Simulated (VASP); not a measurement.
# BW2 (I4/mcm) in VASP: notebook, part 3 of 3

VASP 6.6.1.

## Step 6: Single point, r2SCAN (biaxial strain in the a-b plane: +2.0 %, then relaxed in part)

The input, POSCAR:

```
BW2
1.0
    5.6706992654      0.0000000000      0.0000000000
    0.0000000000      5.6706992654      0.0000000000
    0.0000000000      0.0000000000      4.6789149468
B W
4 8
Direct
    0.0000000000      0.0000000000      0.2500000000
    0.0000000000      0.0000000000      0.7500000000
    0.5000000000      0.5000000000      0.7500000000
    0.5000000000      0.5000000000      0.2500000000
    0.1697041130      0.6697041130      0.0000000000
    0.3302958870      0.1697041130      0.0000000000
    0.3302958870      0.8302958870      0.5000000000
    0.1697041130      0.3302958870      0.5000000000
    0.6697041130      0.1697041130      0.5000000000
    0.8302958870      0.6697041130      0.5000000000
    0.8302958870      0.3302958870      0.0000000000
    0.6697041130      0.8302958870      0.0000000000
```

The input, INCAR.step1:

```
ALGO = Normal
EDIFF = 1E-4
ENCUT = 520
GGA = PE
ISMEAR = 0
LASPH = T
LCHARG = F
LREAL = F
LWAVE = T
NBANDS = 74
NELM = 80
PREC = Accurate
SIGMA = 0.1
```

The input, INCAR.step2:

```
ALGO = Normal
EDIFF = 1E-6
ENCUT = 520
ISIF = 2
ISMEAR = 0
ISTART = 1
LASPH = T
LCHARG = F
LMIXTAU = T
LREAL = F
LWAVE = F
METAGGA = R2SCAN
NBANDS = 74
NELM = 80
PREC = Accurate
SIGMA = 0.1
```

The input, KPOINTS:

```
k-points
0
Gamma
  6 6 8
```

Potentials or basis: VASP PAW PBE potentials, release 64 (B, W_sv).

Started as:

```bash
> cat potpaw_PBE.64/B/POTCAR potpaw_PBE.64/W_sv/POTCAR > POTCAR
> cp INCAR.step1 INCAR
> mpirun -np 1 vasp_std > vasp.out
> cp INCAR.step2 INCAR
> mpirun -np 1 vasp_std > vasp.out
```

Wall time 36 min (1 thread of Oxide Virtual Turin-like, shared host); peak memory 0.47 GiB.

The run converged. Its results:

```
Free energy            : -443.1142 eV
Pressure               : -6.0 GPa
Band gap on the k mesh : zero (bands 62 and 63 overlap by 1.10 eV)
```

Stress tensor (GPa, compression positive):
```
-9.59  0.00  0.00
 0.00 -9.59  0.00
 0.00  0.00  1.07
```

Levels at points of the mesh, in eV from the Fermi level:
```csv
k point,band 60,band 61,band 62,band 63,band 64,band 65
"(0.00, 0.00, 0.00)",-1.14,-1.10,0.11,0.20,0.25,0.25
"(0.50, 0.00, 0.00)",-0.92,-0.23,-0.23,0.08,0.08,0.17
"(0.50, 0.50, 0.00)",-0.79,-0.34,-0.34,0.28,0.28,0.30
"(0.00, 0.00, 0.50)",-1.56,-0.22,-0.22,-0.22,-0.22,0.02
"(0.50, 0.00, 0.50)",-1.94,0.36,0.36,0.36,0.36,2.01
"(0.50, 0.50, 0.50)",-2.29,0.11,0.11,0.11,0.11,1.65
```

Caveat: the cell differs from its parent crystal (biaxial strain in the a-b plane: +2.0 %, then relaxed in part); the cell stands under tension; the PAW data sets were made with another functional, which shifts forces and pressure a little; spin-orbit coupling is left out, which moves the levels of the heavy elements.

## Step 7: Single point, r2SCAN (uniaxial strain along c: -2.0 %)

The input, POSCAR:

```
BW2
1.0
    5.5873066305      0.0000000000      0.0000000000
    0.0000000000      5.5873066305      0.0000000000
    0.0000000000      0.0000000000      4.6657451914
B W
4 8
Direct
    0.0000000000      0.0000000000      0.2500000000
    0.0000000000      0.0000000000      0.7500000000
    0.5000000000      0.5000000000      0.7500000000
    0.5000000000      0.5000000000      0.2500000000
    0.1699374032      0.6699374032      0.0000000000
    0.3300625968      0.1699374032      0.0000000000
    0.3300625968      0.8300625968      0.5000000000
    0.1699374032      0.3300625968      0.5000000000
    0.6699374032      0.1699374032      0.5000000000
    0.8300625968      0.6699374032      0.5000000000
    0.8300625968      0.3300625968      0.0000000000
    0.6699374032      0.8300625968      0.0000000000
```

The input, INCAR.step1:

```
SYSTEM = BW2
ALGO = Normal
EDIFF = 1E-4
ENCUT = 520
GGA = PE
ISMEAR = 0
LASPH = .True.
LCHARG = .False.
LREAL = .False.
LWAVE = .True.
NBANDS = 74
NELM = 80
PREC = Accurate
SIGMA = 0.1
```

The input, INCAR.step2:

```
SYSTEM = BW2
ALGO = Normal
EDIFF = 1E-6
ENCUT = 520
ISIF = 2
ISMEAR = 0
ISTART = 1
LASPH = .True.
LCHARG = .False.
LMIXTAU = .True.
LREAL = .False.
LWAVE = .False.
METAGGA = R2SCAN
NBANDS = 74
NELM = 80
PREC = Accurate
SIGMA = 0.1
```

The input, KPOINTS:

```
k-points
0
Gamma
  6 6 8
  0 0 0
```

Started as:

```bash
> cat potpaw_PBE.64/B/POTCAR potpaw_PBE.64/W_sv/POTCAR > POTCAR
> cp INCAR.step1 INCAR
> mpirun -np 1 vasp_std > vasp.out
> cp INCAR.step2 INCAR
> mpirun -np 1 vasp_std > vasp.out
```

Wall time 53 min (1 thread of Oxide Virtual Turin-like, shared host); peak memory 0.47 GiB.

It converged, with:

* Free energy: -443.1995 eV
* Pressure: 5.0 GPa
* Largest force: 0.082 eV/Å
* Band gap on the k mesh: zero (bands 62 and 63 overlap by 1.13 eV)

Forces in eV/Å, atoms in the order of the input:
```
B    0.000  0.000  0.000
B    0.000  0.000  0.000
B    0.000  0.000  0.000
B    0.000  0.000  0.000
W   -0.058 -0.058  0.000
W    0.058 -0.058  0.000
W    0.058  0.058  0.000
W   -0.058  0.058  0.000
W   -0.058 -0.058  0.000
W    0.058 -0.058  0.000
W    0.058  0.058  0.000
W   -0.058  0.058  0.000
```

Stress tensor (GPa, compression positive):
```
 2.34  0.00  0.00
 0.00  2.34  0.00
 0.00  0.00 10.47
```

Levels at points of the mesh, in eV from the Fermi level:
```tsv
k point	band 60	band 61	band 62	band 63	band 64	band 65
(0.00, 0.00, 0.00)	-1.22	-1.17	0.08	0.17	0.17	0.24
(0.50, 0.00, 0.00)	-0.98	-0.31	-0.31	0.11	0.11	0.17
(0.50, 0.50, 0.00)	-0.72	-0.44	-0.44	0.31	0.31	0.31
(0.00, 0.00, 0.50)	-1.61	-0.21	-0.21	-0.21	-0.21	0.13
(0.50, 0.00, 0.50)	-1.95	0.34	0.34	0.34	0.34	2.09
(0.50, 0.50, 0.50)	-2.33	0.09	0.09	0.09	0.09	1.67
```

Caveat: the cell differs from its parent crystal (uniaxial strain along c: -2.0 %); the cell stands under pressure; the PAW data sets were made with another functional, which shifts forces and pressure a little; spin-orbit coupling is left out, which moves the levels of the heavy elements.

## Step 8: The runs side by side

| cell | gap on the mesh (eV) | pressure (GPa) | largest force (eV/Å) |
| --- | --- | --- | --- |
| a = 5.525, b = 5.525, c = 4.856 Å, 12 atoms | none | -1.4 | 0.01 |
| a = 5.448, b = 5.448, c = 4.851 Å, 12 atoms | none | 9.3 | 0.01 |
| a = 5.596, b = 5.596, c = 4.666 Å, 12 atoms | none | 3.9 | - |
| a = 5.448, b = 5.448, c = 4.818 Å, 12 atoms | none | 11.8 | 0.13 |
| a = 5.671, b = 5.671, c = 4.679 Å, 12 atoms | none | -6.0 | - |
| a = 5.587, b = 5.587, c = 4.666 Å, 12 atoms | none | 5.0 | 0.08 |

Alike in all rows: task single point; level r2SCAN; potentials or basis VASP PAW PBE potentials, release 64 (B, W_sv); no spin polarisation; k mesh 6 × 6 × 8; cutoff (eV) 520; smearing gaussian 0.1 eV.

Caveats: the PAW data sets were made with another functional, which shifts forces and pressure a little; spin-orbit coupling is left out, which moves the levels of the heavy elements; the cell stands under pressure (at least some runs); the cell stands under tension (at least some runs).

Total energies depend on the potentials used, so only differences within one code and one set of settings carry meaning.
